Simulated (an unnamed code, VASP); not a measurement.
# Cross-check of GaP between VASP and the unnamed code

Aim: how closely do two programs agree when they are given the same cell, functional and k mesh?

Program: the unnamed code. Level of theory: plane waves, with VASP 6.6.1 beside it; single point at PBEsol. Results are calculated unless marked as measured.

## 1. Set-up

Symmetry: F-43m, No. 216, cubic system. Conventional cell: a = 5.451 Å, b = 5.451 Å, c = 5.451 Å, α = 90.00°, β = 90.00°, γ = 90.00°. Ga has 4 P at 2.36 Å nearest. Nearest to P lie 4 Ga at 2.36 Å. Farther neighbours are not listed.

Structure file:

```cif
data_structure
_symmetry_space_group_name_H-M 'P 1'
_symmetry_Int_Tables_number 1
_cell_length_a 3.8541
_cell_length_b 3.8541
_cell_length_c 3.8541
_cell_angle_alpha 60.000
_cell_angle_beta 60.000
_cell_angle_gamma 60.000
_cell_volume 40.48
loop_
_atom_site_label
_atom_site_type_symbol
_atom_site_fract_x
_atom_site_fract_y
_atom_site_fract_z
_atom_site_occupancy
Ga1 Ga 0.00000 0.00000 0.00000 1
P2 P 0.75000 0.75000 0.75000 1
```

## 2. VASP: single point, PBEsol

With cell and atoms fixed, the geometry can't cause a difference; cores, projectors, grids and the points listed under the comparison can.

Lines of VASP's logs that name or quote its potential files are left out.

Input file INCAR:

```
SYSTEM = GaP
PREC = Accurate
ENCUT = 400
EDIFF = 1E-05
NELM = 100
ISMEAR = 0
SIGMA = 0.05
LREAL = .FALSE.
ALGO = Normal
GGA = PS
NBANDS = 15
LORBIT = 11
LWAVE = .FALSE.
LCHARG = .FALSE.
KPAR = 4
```

Input file POSCAR:

```
GaP
1.0
    0.0000000000      2.7252500000      2.7252500000
    2.7252500000      0.0000000000      2.7252500000
    2.7252500000      2.7252500000      0.0000000000
Ga P
1 1
Direct
    0.0000000000      0.0000000000      0.0000000000
    0.7500000000      0.7500000000      0.7500000000
```

Input file KPOINTS:

```
Automatic mesh
0
Gamma
10 10 10
0 0 0
```

Potentials, in the order of the species: Ga_d and P (PBE family, release 64).

The run is started by

```sh
$ mpirun -np 4 vasp_std
```

Numbers of over 12 decimals in the logs are rounded to 6 here.

What it wrote:

```text
[banner, memory and clock lines left out]
running    4 mpi-ranks, on    1 nodes
 distrk:  each k-point on    1 cores,    4 groups
 distr:  one band on    1 cores,    1 groups

 POSCAR found type information on POSCAR GaP
 POSCAR found :  2 types and       2 ions
|                                                                             |
|               ----> ADVICE to this user running VASP <----                  |
|                                                                             |
|     You enforced a specific xc type in the INCAR file but a different       |
|     [... a line on the potential file left out ...]
|     I HOPE YOU KNOW WHAT YOU ARE DOING!                                     |
|                                                                             |

 LDA part: xc-table for (Slater+PW92), standard interpolation
 POSCAR, INCAR and KPOINTS ok, starting setup
 FFT: planning ... GRIDC
 FFT: planning ... GRID_SOFT
 FFT: planning ... GRID
 WAVECAR not read
 entering main loop
       N       E                     dE             d eps       ncg     rms          rms(c)
DAV:   1     0.709750527728E+02    0.70975E+02   -0.80201E+03  1474   0.149E+03
DAV:   2    -0.482761268276E+01   -0.75803E+02   -0.72452E+02  1578   0.280E+02
DAV:   3    -0.101213929384E+02   -0.52938E+01   -0.52779E+01  1753   0.632E+01
DAV:   4    -0.102036712589E+02   -0.82278E-01   -0.82259E-01  1791   0.850E+00
DAV:   5    -0.102053073336E+02   -0.16361E-02   -0.16360E-02  1834   0.101E+00    0.411E+00
DAV:   6    -0.996276101803E+01    0.24255E+00   -0.37187E-01  2192   0.120E+01    0.261E+00
DAV:   7    -0.992487965391E+01    0.37881E-01   -0.82349E-02  1903   0.229E+00    0.984E-01
DAV:   8    -0.992204344332E+01    0.28362E-02   -0.12274E-02  1753   0.134E+00    0.168E-01
DAV:   9    -0.992219956352E+01   -0.15612E-03   -0.10309E-03  2093   0.447E-01    0.638E-02
DAV:  10    -0.992222203574E+01   -0.22472E-04   -0.55062E-05  1865   0.792E-02    0.264E-02
DAV:  11    -0.992224830965E+01   -0.26274E-04   -0.27079E-05  1634   0.529E-02    0.531E-03
DAV:  12    -0.992224828050E+01    0.29156E-07   -0.89327E-07   901   0.108E-02
   1 F= -.99222483E+01 E0= -.99222483E+01  d E =-.230476E-12
```

OUTCAR, selected parts (step 2):

```text
ion  position               nearest neighbor table
   1  0.000  0.000  0.000-   2 2.36   2 2.36   2 2.36   2 2.36
   2  0.750  0.750  0.750-   1 2.36   1 2.36   1 2.36   1 2.36

  LATTYP: Found a face centered cubic cell.
 ALAT       =     5.4505000000

 Subroutine GETGRP returns: Found 24 space group operations
 (whereof 24 operations were pure point group operations)

The static configuration has the point symmetry T_d .

 Found     47 irreducible k-points:

   k-points           NKPTS =     47   k-points in BZ     NKDIM =     47   number of bands    NBANDS=     15

   dimension x,y,z NGX =    28 NGY =   28 NGZ =   28
   dimension x,y,z NGXF=    56 NGYF=   56 NGZF=   56

   ENCUT  =  400.0 eV  29.40 Ry    5.42 a.u.   6.29  6.29  6.29*2*pi/ulx,y,z

   NELECT =      18.0000    total number of electrons

 k-points in reciprocal lattice and weights: Automatic mesh
   0.00000000  0.00000000  0.00000000       0.001
   0.10000000  0.00000000  0.00000000       0.008
   0.20000000  0.00000000  0.00000000       0.008
   0.30000000  0.00000000  0.00000000       0.008
   0.40000000  0.00000000  0.00000000       0.008
   0.50000000  0.00000000  0.00000000       0.004
   0.10000000  0.10000000  0.00000000       0.006
   0.20000000  0.10000000  0.00000000       0.024
   0.30000000  0.10000000  0.00000000       0.024
[...]
-0.30000000  0.40000000  0.20000000       0.024
  -0.30000000  0.50000000  0.20000000       0.012

 average (electrostatic) potential at core
       1 -65.1931       2 -83.4008

 E-fermi :   4.7883

 k-point     1 :       0.0000    0.0000    0.0000
  band No.  band energies     occupation
    ...
      5      -9.8692      2.00000
      6      -7.9573      2.00000
      7       4.5663      2.00000
      8       4.5663      2.00000
      9       4.5663      2.00000
     10       6.3169      0.00000
     11       8.3942      0.00000
     12       8.3942      0.00000
     13       8.3942      0.00000
     14      13.1330      0.00000
    ...

 k-point     2 :       0.1000    0.0000    0.0000
  band No.  band energies     occupation
    ...
      5      -9.8694      2.00000
      6      -7.8262      2.00000
      7       3.3612      2.00000
      8       4.4092      2.00000
      9       4.4092      2.00000
     10       6.8978      0.00000
     11       8.6341      0.00000
     12       8.6341      0.00000
     13       8.7099      0.00000
     14      13.7713      0.00000
    ...

 k-point     3 :       0.2000    0.0000    0.0000
  band No.  band energies     occupation
    ...
      5      -9.8690      2.00000
      6      -7.4463      2.00000
      7       1.5406      2.00000
      8       4.0701      2.00000
      9       4.0701      2.00000
     10       6.8142      0.00000
     11       9.0958      0.00000
     12       9.0958      0.00000
     13      10.0273      0.00000
     14      13.4053      0.00000
    ...

  Total       -0.2177160     -0.2177160     -0.2177160      0.0000000      0.0000000      0.0000000
  in kB       -8.6169166     -8.6169166     -8.6169166      0.0000000      0.0000000      0.0000000
  external PRESSURE =      -8.6169166 kB  Pullay stress =       0.0000000 kB

  energy-cutoff  :      400.00
  volume of cell :       40.48
      direct lattice vectors                 reciprocal lattice vectors
     0.000000000  2.725250000  2.725250000    -0.183469406  0.183469406  0.183469406
     2.725250000  0.000000000  2.725250000     0.183469406 -0.183469406  0.183469406
     2.725250000  2.725250000  0.000000000     0.183469406  0.183469406 -0.183469406

 POSITION                                       TOTAL-FORCE (eV/Angst)
 -----------------------------------------------------------------------------------
      0.00000      0.00000      0.00000        -0.000000     -0.000000      0.000000
      4.08788      4.08788      4.08788         0.000000      0.000000     -0.000000
 -----------------------------------------------------------------------------------
    total drift:                               -0.000001     -0.000001     -0.000001

  FREE ENERGIE OF THE ION-ELECTRON SYSTEM (eV)
  ---------------------------------------------------
  free  energy   TOTEN  =        -9.9222482805 eV

  energy  without entropy=       -9.9222482805  energy(sigma->0) =       -9.92224828

 total charge
# of ion       s       p       d       tot
------------------------------------------
    1        0.865   0.854  10.012  11.731
    2        1.018   1.506   0.000   2.525
--------------------------------------------------
tot          1.883   2.360  10.012  14.255

[... 3 further parts left out ...]
```

The run ends at a pressure of -0.86 GPa.

## 3. The unnamed code: single point, PBEsol

The unnamed code runs on its default PAW (the set named soft_2) files.

The same cell, functional, mesh and smearing now go to the unnamed code, which takes its cutoff from its data sets.

Input file input.yaml:

```yaml
crystal:
  lattice:
    - [0.0, 2.72525, 2.72525]
    - [2.72525, 0.0, 2.72525]
    - [2.72525, 2.72525, 0.0]
  atoms:
    - { symbol: Ga, position: [0.0, 0.0, 0.0] }
    - { symbol: P, position: [0.75, 0.75, 0.75] }
hamiltonian:
  xc: pbesol
  pseudopotentials: { kind: paw }
kpoints:
  mp_grid: { grid: [10, 10, 10] }
scf:
  occupations: { method: gaussian, width: 0.05 }
  n_extra_bands: 4
output:
  forces: true
  stress: true
  eigenvalues: true
  write_density: true
  write_potential: true
  elf: true
  volumetric_format: npy
```

The run is started by

```sh
$ dft run input.yaml --threads 2 --pin off --max-ram 4608MiB --backend cpu --events-out ev --progress --plain --runs-dir out
```

What it wrote:

```text
scf.n_extra_bands = 4 over 9 filled bands (N_el = 18.0): the run solves 13 bands
Engine: dft, x86_64-unknown-linux-gnu
Pseudopotentials: kind: paw
Pseudopotential: Ga, paw, valence charge 13, recommended cutoff 420 eV (normal), Ga.paw
Pseudopotential: P, paw, valence charge 5, recommended cutoff 420 eV (normal), P.paw
Functional definition: PBEsol
  exchange = pbesol_x
  correlation = pbesol_c
Crystal: 2 atoms, lattice volume = 40.481 Å³
Basis set: ecut = 420 eV, 749 PW (Γ), exchange–correlation on 54×54×54 points (8 copies of the dense FFT grid, shifted against one another)
Bands: 13, of which v1, the nominal top of the filled ones, is band 9 counted from 1 (8 counted from 0)
Symmetry: 24 space group operations
Space group: F-43m (ITA 216), of the structure as read, at distance tolerance 3.4e-5 Å
k-points: 47 of 1000 (time reversal used)
Non-local potential: Ga, projectors of the file, l = 0: 2, l = 1: 2, l = 2: 3, l = 3: 1
Non-local potential: P, projectors of the file, l = 0: 2, l = 1: 2, l = 2: 2
PAW form: soft (Blöchl's): semilocal exchange-correlation on the pseudo side does not see the compensation charge
PAW frozen core: Ga, regenerated for the run's functional, and the local potential with it (the file was generated under x = pbe(κ = 0.804, μ = 0.219515), c = pbe(β = 0.066725))
PAW frozen core: P, regenerated for the run's functional, and the local potential with it (the file was generated under x = pbe(κ = 0.804, μ = 0.219515), c = pbe(β = 0.066725))
PAW one-centre angular grid: Ga, 590 points (default); XC on 64 Gauss nodes
PAW one-centre angular grid: P, 110 points (default); XC on 64 Gauss nodes
Initial density: superposition of atomic densities (neutral atoms: chi_scale 0, normalization atom), corrected by the library's trained network
Initial wavefunctions: pseudopotential atomic-orbital guess
Functional: x = pbesol(κ = 0.804, μ = 0.123457), c = pbesol(β = 0.046)
SCF iter   1: F=—  HF=-4484.061701 eV  |F-HF|=—  |Δ(HF+E_count)|=         —  Δρ=4.52e-3  dr2=1.35e-2  ethr=1.77e-3  ⟨swp⟩=6.3  Hψ=4050  notcnv=0
preconditioner: auto → none  [insulator: Δε(μ)=1.422 eV  Ē_g=15.433 eV  σ=0.050 eV  W_gap=1.00  n_scr=14 (ndim 8)  ℏωp=24.8 eV  f_vac=0.011  D(μ)=0.00/eV (n_scr^D=0)  ε∞_Penn≈3.6]
SCF iter   2: F=—  HF=-4484.056711 eV  |F-HF|=—  |Δ(HF+E_count)|=   4.99e-3  Δρ=1.73e-3  dr2=9.71e-4  ethr=7.49e-5  ⟨swp⟩=2.1  Hψ=1318  notcnv=0
SCF iter   3: F=—  HF=-4484.056548 eV  |F-HF|=—  |Δ(HF+E_count)|=   1.63e-4  Δρ=5.13e-4  dr2=1.21e-4  ethr=5.39e-6  ⟨swp⟩=2.0  Hψ=1044  notcnv=0
SCF iter   4: F=—  HF=-4484.056521 eV  |F-HF|=—  |Δ(HF+E_count)|=   2.74e-5  Δρ=2.54e-4  dr2=1.81e-5  ethr=6.70e-7  ⟨swp⟩=2.0  Hψ=1034  notcnv=0
SCF iter   5: F=—  HF=-4484.056530 eV  |F-HF|=—  |Δ(HF+E_count)|=   9.84e-6  Δρ=3.83e-5  dr2=3.22e-7  ethr=1.00e-7  ⟨swp⟩=2.0  Hψ=764  notcnv=0
SCF iter   6: F=-4484.056531 eV  HF=-4484.056531 eV  |F-HF|=1.34e-8  |Δ(HF+E_count)|=   3.55e-7  Δρ=7.94e-6  dr2=1.43e-8  ethr=5.56e-10  ⟨swp⟩=11.1  Hψ=4667  notcnv=0
SCF 1 converged in 6 iterations: F = -4484.056531 eV  dr2 = 1.43e-8
  greatest PAW one-centre occupation: 0.994 electrons in one spin orbital (limit 2), on the Ga atom at site 0 (counted from 0), in its partial waves of l = 2
SCF converged after 6 iterations
Free energy (F): -4484.056531 eV
Harris-Foulkes:  -4484.056531 eV  (|F-HF|=1.34e-8)
Internal energy: -4484.056531 eV  (E = F + TS)
E sigma→0 (E₀):  -4484.056531 eV
Fermi energy:    7.733736 eV
--- Per-component energies (eV) ---
  E_band       = -60.322279
  E_kinetic    = 186.075313
  E_local      = -2201.746347  (includes V_loc(G=0)·N_el)
  E_nonlocal   = 460.085662
  E_hartree    = 1016.580211
  E_xc         = -129.648566
  E_vxc        = -118.981439  (∫ρ·V_xc dr)
  E_paw        = -2503.666827  (= ΣΔE_a)
  E_vpaw       = -418.911887  (= ΣTr[D̂ρ^β])
  E_aug_tail   = -0.000107  (compensation charges beyond the density's cutoff)
  E_ewald      = -1312.644944
  E_core_change = 0.909074  (= ΣΔE_core)
  E_smearing   = -0.000000  (= −TS)
  E_closure    = -0.000000  (closes the sum)
  Σ components = -4484.056531   (vs F -4484.056531, Δ=0.00e0)
--- Forces (eV/Å), atoms counted from 1 ---
  atom   1  Ga    -0.00000000     0.00000000     0.00000000
  atom   2  P      0.00000000    -0.00000000    -0.00000000
  max |Σ_I F_I| component: 9.25e-17 eV/Å
--- Stress (GPa, compression-positive) ---
       -0.553573       0.000000      -0.000000
       -0.000000      -0.553573       0.000000
       -0.000000       0.000000      -0.553573
  P = ⅓ Tr σ = -0.5536 GPa (-5.536 kbar)
--- Band table (eV; the first three rows and the last of 47) ---
  k-point 0: bands = [... 5 lower, -5.5262, 6.9937, 6.9937, 6.9937, 8.7378, 10.8125, 10.8125, 10.8125]
  k-point 1: bands = [... 5 lower, -5.3954, 5.7882, 6.8366, 6.8366, 9.3197, 11.0516, 11.0516, 11.1280]
  k-point 2: bands = [... 5 lower, -5.0162, 3.9685, 6.4977, 6.4977, 9.2371, 11.5116, 11.5116, 12.4442]
  k-point 46: bands = [... 5 lower, -2.4442, 0.3781, 3.4439, 3.5789, 10.9718, 11.1773, 13.7102, 13.7229]
```

Elapsed: 1.4 s, on 2 threads of Intel Xeon Platinum 8375C at 2.90GHz (Ice Lake), shared host; peak memory 0.4 GiB.

Reading the cycles: dr2 is the Hartree energy of the density residual (eV), the measure of convergence; HF is the Harris–Foulkes estimate of the energy, which meets the free energy F at convergence.

The run ends at a pressure of -0.55 GPa.

## 4. Side by side

Known differences besides the PAW data sets themselves: the cutoff is 420 eV in the unnamed code and 400 eV in VASP; the unnamed code makes its cores anew for this functional, VASP keeps those of its PBE data sets; VASP leaves aspherical gradient terms in its spheres out (LASPH is not set), the unnamed code keeps them. Total energies have different zeros and are not compared.

Both answers:

```csv
quantity,unnamed code,VASP,difference
pressure (GPa),-0.55,-0.86,+0.31
gap on the k mesh (eV),1.481,1.483,-0.002
```

## 5. Summary of results

```json
{"difference in gap on the k mesh (single point, PBEsol)": "-0.0019 eV"}
```

What this shows: The difference in gap on the k mesh is -0.0019 eV (single point, PBEsol), within the 0.08 eV picked in this series as the mark of a large difference. 1 further run on this material is not shown. How closely two codes agree says nothing of how well the functional describes the real material.

[Lines on the potential files, build, host, timing and source positions are cut from VASP's logs without a mark.]

[Logs are printed without paths, hosts, clocks, repeated set-up lines and the standing remarks that a program may print on its own settings, such as how far it seeks lower states.]

[Hosts, paths, dates, database ids (printed as entryN), source tags and the programs' standing remarks are cut or masked in the printed files.]
